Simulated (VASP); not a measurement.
# AlSi16C15 (a cell with a defect) in VASP: further runs

Runs on AlSi16C15 (a cell with a defect). Level: PBE. Tasks: single point, relaxation of the atoms.

All numbers are computed with VASP 6.6.1; they aren't measurements. Logs are shortened: lines on timing, memory, paths and dates and some standing lists are left out, and cuts for length are marked.

## (1) The cell of the first run

The cell holds a defect, 32 atoms: a = 7.586 Å, b = 7.586 Å, c = 7.586 Å, α = 109.47°, β = 109.47°, γ = 109.47°.

## (2) Single point, PBE

Contents of INCAR:

```
ALGO = Normal
EDIFF = 1E-6
ENCUT = 520
GGA = PE
GGA_COMPAT = F
ISIF = 2
ISMEAR = -1
LASPH = T
LCHARG = F
LREAL = Auto
LWAVE = F
NBANDS = 86
NELECT = 126.0
NELM = 120
PREC = Accurate
SIGMA = 0.01
```

Contents of KPOINTS:

```
Automatic mesh
0
Gamma
  2 2 2
  0.5 0.5 0.5
```

Contents of POSCAR:

```
AlSi16C15
1.0
   -4.3797049987      4.3797049987     -4.3797049987
    4.3797049987      4.3797049987      4.3797049987
    4.3797049987     -4.3797049987     -4.3797049987
Si C Al
16 15 1
Direct
    0.0007000486      0.0034492643      0.7504750867
   -0.0019704633      0.2494712059      0.5017465241
   -0.0052196090      0.5048058792      0.2495533992
    0.0040064421      0.7544972932      0.0090496378
    0.2444694750     -0.0050572811      0.4899635606
    0.2071436139      0.2596357124      0.2495460350
    0.2467484381      0.4962418809     -0.0027511988
    0.2529653261      0.7511687249      0.7504742946
    0.5090793028     -0.0424256356      0.2494875129
    0.4896435455      0.2401535268     -0.0524675289
    0.4997390742      0.5024927245      0.7485588481
    0.4990233872      0.7485604134      0.5017972582
    0.7457886897     -0.0027857095     -0.0027389627
    0.7519793423      0.2502174387      0.7485021971
    0.7916007910      0.5421675197      0.5514984666
    0.7543187052      0.7452577651      0.2495334746
   -0.0072860551     -0.0039703081     -0.0048754689
   -0.0006256881      0.2498274392      0.7494861306
    0.0060726763      0.5021624544      0.5023576304
   -0.0006041552      0.7498919522      0.2495448745
    0.2377588269     -0.0117618413      0.7295813251
    0.2470637647      0.2504083869      0.5039119028
    0.2410727374      0.5114638509      0.2495362630
    0.2454931791      0.7430789107     -0.0049224844
    0.4999171320     -0.0024539634      0.5039231771
    0.4988407454      0.5037233212     -0.0033220681
    0.4993711516      0.7498567483      0.7495251807
    0.7610117530     -0.0084846031      0.2495131304
    0.7532362442      0.2493337080     -0.0033309770
    0.7576956776      0.5081932823      0.7694238160
    0.7517378746      0.7566571260      0.5024192945
    0.4994920570      0.2498613353      0.2495313981
```

Potentials or basis: VASP PAW PBE potentials, release 64 (Si, C, Al).

On the command line:

```sh
$ cat potpaw_PBE.64/Si/POTCAR potpaw_PBE.64/C/POTCAR potpaw_PBE.64/Al/POTCAR > POTCAR
$ mpirun -np 1 vasp_std > vasp.out
```

OUTCAR:

```text
EDIFF = 1E-6
   ENCUT = 520
   GGA = PE
   ISIF = 2
   ISMEAR = -1
   LASPH = T
   LREAL = Auto
   NELECT = 126.0
   NELM = 120
   PREC = Accurate

 ion  position               nearest neighbor table
   1  0.001  0.003  0.750-  18 1.87  31 1.88  21 1.89  17 1.90  15 2.87  10 3.05   7 3.05   2 3.06
                            14 3.07  16 3.10  12 3.11  13 3.11   6 3.11   5 3.12   8 3.13   4 3.14
   2  0.998  0.249  0.502-  18 1.88  22 1.88  28 1.89  19 1.90   6 2.87   9 3.05  14 3.05   1 3.06
                             7 3.07   5 3.10   8 3.11  11 3.11  15 3.11  16 3.12  13 3.12   3 3.14
   3  0.995  0.505  0.250-  20 1.85  23 1.85  19 1.90  29 1.90   6 2.84  16 2.98   5 3.04   4 3.04
                             8 3.10  14 3.10  12 3.12   7 3.12   2 3.14  13 3.14  15 3.15
   4  0.004  0.754  0.009-  20 1.85  30 1.85  17 1.90  24 1.90  15 2.84   5 2.98  16 3.04   3 3.04
                            13 3.10   7 3.10  11 3.12  14 3.12   1 3.14   8 3.14   9 3.15
   5  0.244  0.995  0.490-  20 1.85  21 1.85  25 1.90  22 1.90  10 2.84   4 2.98   3 3.04  16 3.04
                            12 3.10   2 3.10   1 3.12   8 3.12  14 3.14  11 3.14   9 3.15   6 3.15
   6  0.207  0.260  0.250-  23 1.84  22 1.88  17 1.88  32 2.24   3 2.84   2 2.87  13 2.87   7 3.05
                            12 3.05  11 3.11   1 3.11   5 3.15
   7  0.247  0.496  0.997-  18 1.88  24 1.88  23 1.89  26 1.90   9 2.87   6 3.05   1 3.05  14 3.06
                             2 3.07   4 3.10  11 3.11   8 3.11  10 3.11   3 3.12  12 3.13  16 3.14
   8  0.253  0.751  0.750-  27 1.87  19 1.88  21 1.89  24 1.90  15 2.87  10 3.05  13 3.05  12 3.06
                            11 3.07   3 3.10   2 3.11   7 3.11   9 3.11   5 3.12   1 3.13   4 3.14
   9  0.509  0.958  0.249-  28 1.84  24 1.88  25 1.88  32 2.24  16 2.84  12 2.87   7 2.87  13 3.05
                             2 3.05   8 3.11  14 3.11   4 3.15   5 3.15
  10  0.490  0.240  0.948-  21 1.84  26 1.88  29 1.88  32 2.24   5 2.84  11 2.87  14 2.87   1 3.05
                             8 3.05   7 3.11  13 3.11  16 3.15
  11  0.500  0.502  0.749-  27 1.87  26 1.88  30 1.89  22 1.90  10 2.87  15 3.05  12 3.05  13 3.06
                             8 3.07  16 3.10   7 3.11   2 3.11   6 3.11   4 3.12  14 3.12   5 3.14
  12  0.499  0.749  0.502-  27 1.88  25 1.88  23 1.89  31 1.90   9 2.87   6 3.05  11 3.05   8 3.06
                            13 3.07   5 3.10  14 3.11   1 3.11  15 3.11   3 3.12   7 3.13  16 3.14
  13  0.746  0.997  0.997-  27 1.88  17 1.88  28 1.89  29 1.90   6 2.87   9 3.05   8 3.05  11 3.06
                            12 3.07   4 3.10   1 3.11  14 3.11  10 3.11  16 3.12   2 3.12   3 3.14
  14  0.752  0.250  0.749-  18 1.88  29 1.88  30 1.89  25 1.90  10 2.87  15 3.05   2 3.05   7 3.06
                             1 3.07   3 3.10  12 3.11  13 3.11   9 3.11   4 3.12  11 3.12   5 3.14
  15  0.792  0.542  0.551-  30 1.84  31 1.88  19 1.88  32 2.24   4 2.84   1 2.87   8 2.87  11 3.05
                            14 3.05  12 3.11   2 3.11  16 3.15   3 3.15
  16  0.754  0.745  0.250-  20 1.85  28 1.85  31 1.90  26 1.90   9 2.84   3 2.98   5 3.04   4 3.04
                             1 3.10  11 3.10   2 3.12  13 3.12  12 3.14   7 3.14  15 3.15  10 3.15
  17  0.993  0.996  0.995-   6 1.88  13 1.88   1 1.90   4 1.90
  18  0.999  0.250  0.749-   1 1.87   2 1.88   7 1.88  14 1.88
  19  0.006  0.502  0.502-  15 1.88   8 1.88   2 1.90   3 1.90
  20  0.999  0.750  0.250-   5 1.85  16 1.85   3 1.85   4 1.85
  21  0.238  0.988  0.730-  10 1.84   5 1.85   1 1.89   8 1.89
  22  0.247  0.250  0.504-   6 1.88   2 1.88  11 1.90   5 1.90
[... 8 lines left out ...]
  31  0.752  0.757  0.502-  15 1.88   1 1.88  12 1.90  16 1.90
  32  0.499  0.250  0.250-  15 2.24   9 2.24  10 2.24   6 2.24

  LATTYP: Found a body centered cubic cell.
 ALAT       =     8.7594099974

  Lattice vectors:

 A1 = (  -4.3797049987,   4.3797049987,  -4.3797049987)
 A2 = (   4.3797049987,   4.3797049987,   4.3797049987)
 A3 = (   4.3797049987,  -4.3797049987,  -4.3797049987)

Analysis of symmetry for initial positions (statically):
=====================================================================
 Subroutine PRICEL returns:
 Original cell was already a primitive cell.

 Routine SETGRP: Setting up the symmetry group for a
 body centered cubic supercell.

 Subroutine GETGRP returns: Found  1 space group operations
 (whereof  1 operations were pure point group operations)
 out of a pool of 48 trial point group operations.

The static configuration has the point symmetry C_1 .

Analysis of symmetry for dynamics (positions and initial velocities):
=====================================================================
 Subroutine PRICEL returns:
 Original cell was already a primitive cell.

 Routine SETGRP: Setting up the symmetry group for a
 body centered cubic supercell.

 Subroutine GETGRP returns: Found  1 space group operations
 (whereof  1 operations were pure point group operations)
 out of a pool of 48 trial point group operations.

The dynamic configuration has the point symmetry C_1 .

 Subroutine INISYM returns: Found  1 space group operations
 (whereof  1 operations are pure point group operations),
 and found     1 'primitive' translations

----------------------------------------------------------------------------------------

                                     Primitive cell

  volume of cell :     336.0428

  direct lattice vectors                    reciprocal lattice vectors
[... 77 lines left out ...]

 KPOINTS: Automatic mesh

Automatic generation of k-mesh.
 Grid dimensions read from file:
 generate k-points for:    2    2    2

 Generating k-lattice:

  Cartesian coordinates                     Fractional coordinates (reciprocal lattice)
     0.000000000  0.057081470 -0.057081470     0.500000000  0.000000000  0.000000000
     0.057081470  0.057081470  0.000000000     0.000000000  0.500000000  0.000000000
     0.057081470  0.000000000 -0.057081470     0.000000000  0.000000000  0.500000000

  Length of vectors
     0.080725389  0.080725389  0.080725389

  Shift w.r.t. Gamma in fractional coordinates (k-lattice)
     0.500000000  0.500000000  0.500000000

 Subroutine IBZKPT returns following result:
 ===========================================

 Found      4 irreducible k-points:

 Following reciprocal coordinates:
            Coordinates               Weight
  0.250000  0.250000  0.250000      2.000000
 -0.250000  0.250000  0.250000      2.000000
  0.250000 -0.250000  0.250000      2.000000
  0.250000  0.250000 -0.250000      2.000000
   k-points           NKPTS =      4   k-points in BZ     NKDIM =      4   number of bands    NBANDS=     86
   number of dos      NEDOS =    301   number of ions     NIONS =     32
   total plane-waves  NPLWV = 175616
   dimension x,y,z NGX =    56 NGY =   56 NGZ =   56
   dimension x,y,z NGXF=   112 NGYF=  112 NGZF=  112
   ions per type =              16  15   1
   NGX,Y,Z   is equivalent  to a cutoff of  12.27, 12.27, 12.27 a.u.
   NGXF,Y,Z  is equivalent  to a cutoff of  24.55, 24.55, 24.55 a.u.
 SYSTEM =  unknown system
   PREC   = accura    normal or accurate (medium, high low for compatibility)
   ISTART =      0    job   : 0-new  1-cont  2-samecut
   ICHARG =      2    charge: 1-file 2-atom 10-const
   ISPIN  =      1    spin polarized calculation?
   LNONCOLLINEAR =      F non collinear calculations
   LSORBIT =      F    spin-orbit coupling
   LASPH  =      T    aspherical Exc in radial PAW
   ENCUT  =  520.0 eV  38.22 Ry    6.18 a.u.  14.10 14.10 14.10*2*pi/ulx,y,z
   NELM   =    120;   NELMIN=  2; NELMDL= -5     # of ELM steps
   EDIFF  = 0.1E-05   stopping-criterion for ELM
   LREAL  =      T    real-space projection
   EDIFFG = 0.1E-04   stopping-criterion for IOM
   NSW    =      0    number of steps for IOM
   IBRION =     -1    ionic relax: 0-MD 1-quasi-New 2-CG
   NFREE  =      0    steps in history (QN), initial steepest desc. (CG)
   ISIF   =      2    stress and relaxation
   ISYM   =      2    0-nonsym 1-usesym 2-fastsym
   POTIM  = 0.5000    time-step for ionic-motion
   TEBEG  =    0.0;   TEEND  =   0.0 temperature during run
   PSTRESS=    0.0 pullay stress
   NELECT =     126.0000    total number of electrons
   NUPDOWN=      -1.0000    fix difference up-down
   EMIN   =  10.00;   EMAX   =-10.00  energy-range for DOS
   EFERMI =   0.00;   METHOD = LEGACY
   ISMEAR =    -1;   SIGMA  =   0.01  broadening in eV -4-tet -1-fermi 0-gaus
   EFERMI_NEDOS =   21; number of points for ismear=-14 and -15
   IALGO  =     38    algorithm
   IMIX   =      4    mixing-type and parameters
     AMIX     =   0.40;   BMIX     =  1.00
     AMIX_MAG =   1.60;   BMIX_MAG =  1.00
  volume/ion in A,a.u.               =      10.50        70.87
  Fermi-wavevector in a.u.,A,eV,Ry     =   1.180502  2.230826 18.960883  1.393586
  Thomas-Fermi vector in A             =   2.316793
   LORBIT       =      0    0 simple, 1 ext, 2 COOP (PROOUT), +10 PAW based schemes
   GGA     = PE    functional components
   LHFCALC =     F    Hartree Fock is set to
   AEXX    =    0.0000 exact exchange contribution
   IVDW    =     0    specifies the selected vdW correction
   LEPSILON=     F    determine dielectric tensor
   LRPA    =     F    only Hartree local field effects (RPA)
 non-spin polarized calculation
  energy-cutoff  :      520.00
  volume of cell :      336.04
 maximum number of plane-waves:      9092
   NGX = 29   NGY = 29   NGZ = 29

 number of electron     125.9999997 magnetization

 Free energy of the ion-electron system (eV)
  ---------------------------------------------------
  ext. energy  EPLUGINS =         0.00000000
  ---------------------------------------------------
  free energy    TOTEN  =      -237.31861232 eV

  energy without entropy =     -237.31128624  energy(sigma->0) =     -237.31494928

 E-fermi :   9.2067     XC(G=0): -11.3134

 val. band max:        9.0568150485   @ k =  -0.2500   0.2500   0.2500
 cond. band min:       9.2067915522   @ k =   0.2500   0.2500   0.2500
 fundamental gap:      0.1499765037
 Fermi energy:         9.2067253684

 k-point     1 :       0.2500    0.2500    0.2500
  band No.  band energies     occupation
      1      -6.1768      2.00000
      2      -6.1219      2.00000
      3      -6.1215      2.00000
      4      -5.6460      2.00000
      5      -3.5306      2.00000
      6      -3.4976      2.00000
[... 301 lines left out ...]
     74      13.4088      0.00000
     75      13.4097      0.00000
 [bands above 75 left out]

------------------------ aborting loop because EDIFF is reached ----------------------------------------

  FORCE on cell =-STRESS in cart. coord.  units (eV):
  Direction    XX          YY          ZZ          XY          YZ          ZX
  --------------------------------------------------------------------------------------
  -------------------------------------------------------------------------------------
  Total       13.8614374      6.7164238     13.8310741      0.0401870      0.0242165     -0.0039103
  in kB       66.0882545     32.0224167     65.9434893      0.1916025      0.1154588     -0.0186436
  external PRESSURE =      54.6847202 kB  Pullay stress =       0.0000000 kB

 VOLUME and BASIS-vectors are now :
 -----------------------------------------------------------------------------
  energy-cutoff  :      520.00
  volume of cell :      336.04
      direct lattice vectors                 reciprocal lattice vectors
    -4.379704999  4.379704999 -4.379704999     0.000000000  0.114162940 -0.114162940
     4.379704999  4.379704999  4.379704999     0.114162940  0.114162940  0.000000000
     4.379704999 -4.379704999 -4.379704999     0.114162940  0.000000000 -0.114162940

 POSITION                                       TOTAL-FORCE (eV/Angst)
 -----------------------------------------------------------------------------------
      3.29890     -3.26869     -3.27482         0.025798      0.093344      0.094014
     -1.08096      3.26618     -5.47597         0.028911     -0.088271     -0.097940
     -1.05297      5.47478     -3.23891         0.033783     -0.188049      0.040707
      3.32656      3.28239      3.24729         0.034242      0.186990     -0.041183
      5.43275      3.28236      1.14096        -0.032656      0.187427      0.034564
      1.32284      0.95142     -0.86304        -0.055772     -0.192473     -0.053572
[... 24 lines left out ...]
      2.22199      4.40588     -2.17890         0.039000     -0.074048     -0.037295
     -0.00044      2.18907     -2.18618         0.003919     -0.005577     -0.000927
 -----------------------------------------------------------------------------------
    total drift:                                0.001563     -0.011333      0.007534

  FREE ENERGIE OF THE ION-ELECTRON SYSTEM (eV)
  ---------------------------------------------------
  free  energy   TOTEN  =      -237.3186123240 eV

  energy  without entropy=     -237.3112862413  energy(sigma->0) =     -237.31494928
```

It took 8.4 min on 1 thread of Oxide Virtual Turin-like, shared host; peak memory 0.4 GiB.

Results:

| Quantity | Value |
| --- | --- |
| Free energy | -237.3186 eV |
| Largest force | 0.219 eV/Å |

Forces in eV/Å, atoms in the order of the input:
```
Si   0.026  0.093  0.094
Si   0.029 -0.088 -0.098
Si   0.034 -0.188  0.041
Si   0.034  0.187 -0.041
Si  -0.033  0.187  0.035
Si  -0.056 -0.192 -0.054
Si  -0.027 -0.089  0.100
Si  -0.093  0.086 -0.024
Si   0.046 -0.193  0.050
Si   0.043  0.192 -0.047
Si   0.097  0.091  0.025
Si   0.095 -0.086 -0.028
Si  -0.095 -0.085  0.028
Si  -0.021  0.089 -0.103
Si  -0.048  0.196  0.049
Si  -0.036 -0.191 -0.038
C    0.039  0.069  0.041
C    0.004 -0.001  0.008
C    0.038 -0.074 -0.041
C   -0.006 -0.001  0.008
C    0.117 -0.139 -0.118
C    0.040  0.074  0.031
C   -0.116  0.144 -0.114
C   -0.040  0.069 -0.041
C   -0.040  0.072 -0.042
C   -0.035 -0.068  0.041
C   -0.002  0.000  0.006
C    0.119  0.138  0.121
C   -0.043 -0.069  0.034
C   -0.113 -0.143  0.115
C    0.039 -0.074 -0.037
Al   0.004 -0.006 -0.001
```

Levels at points of the mesh, in eV from the Fermi level:
```csv
k point,band 61,band 62,band 63,band 64,band 65,band 66
"(0.25, 0.25, 0.25)",-1.75,0.00,0.00,0.18,2.10,2.11
```

Caveat: the k points lie up to 0.51 Å⁻¹ apart; the cell carries a net charge on a neutralising background, which shifts energy and pressure; the cell is charged against a uniform background, so pressure and absolute levels hang on convention.

(Part 1 of 2 ends here.)
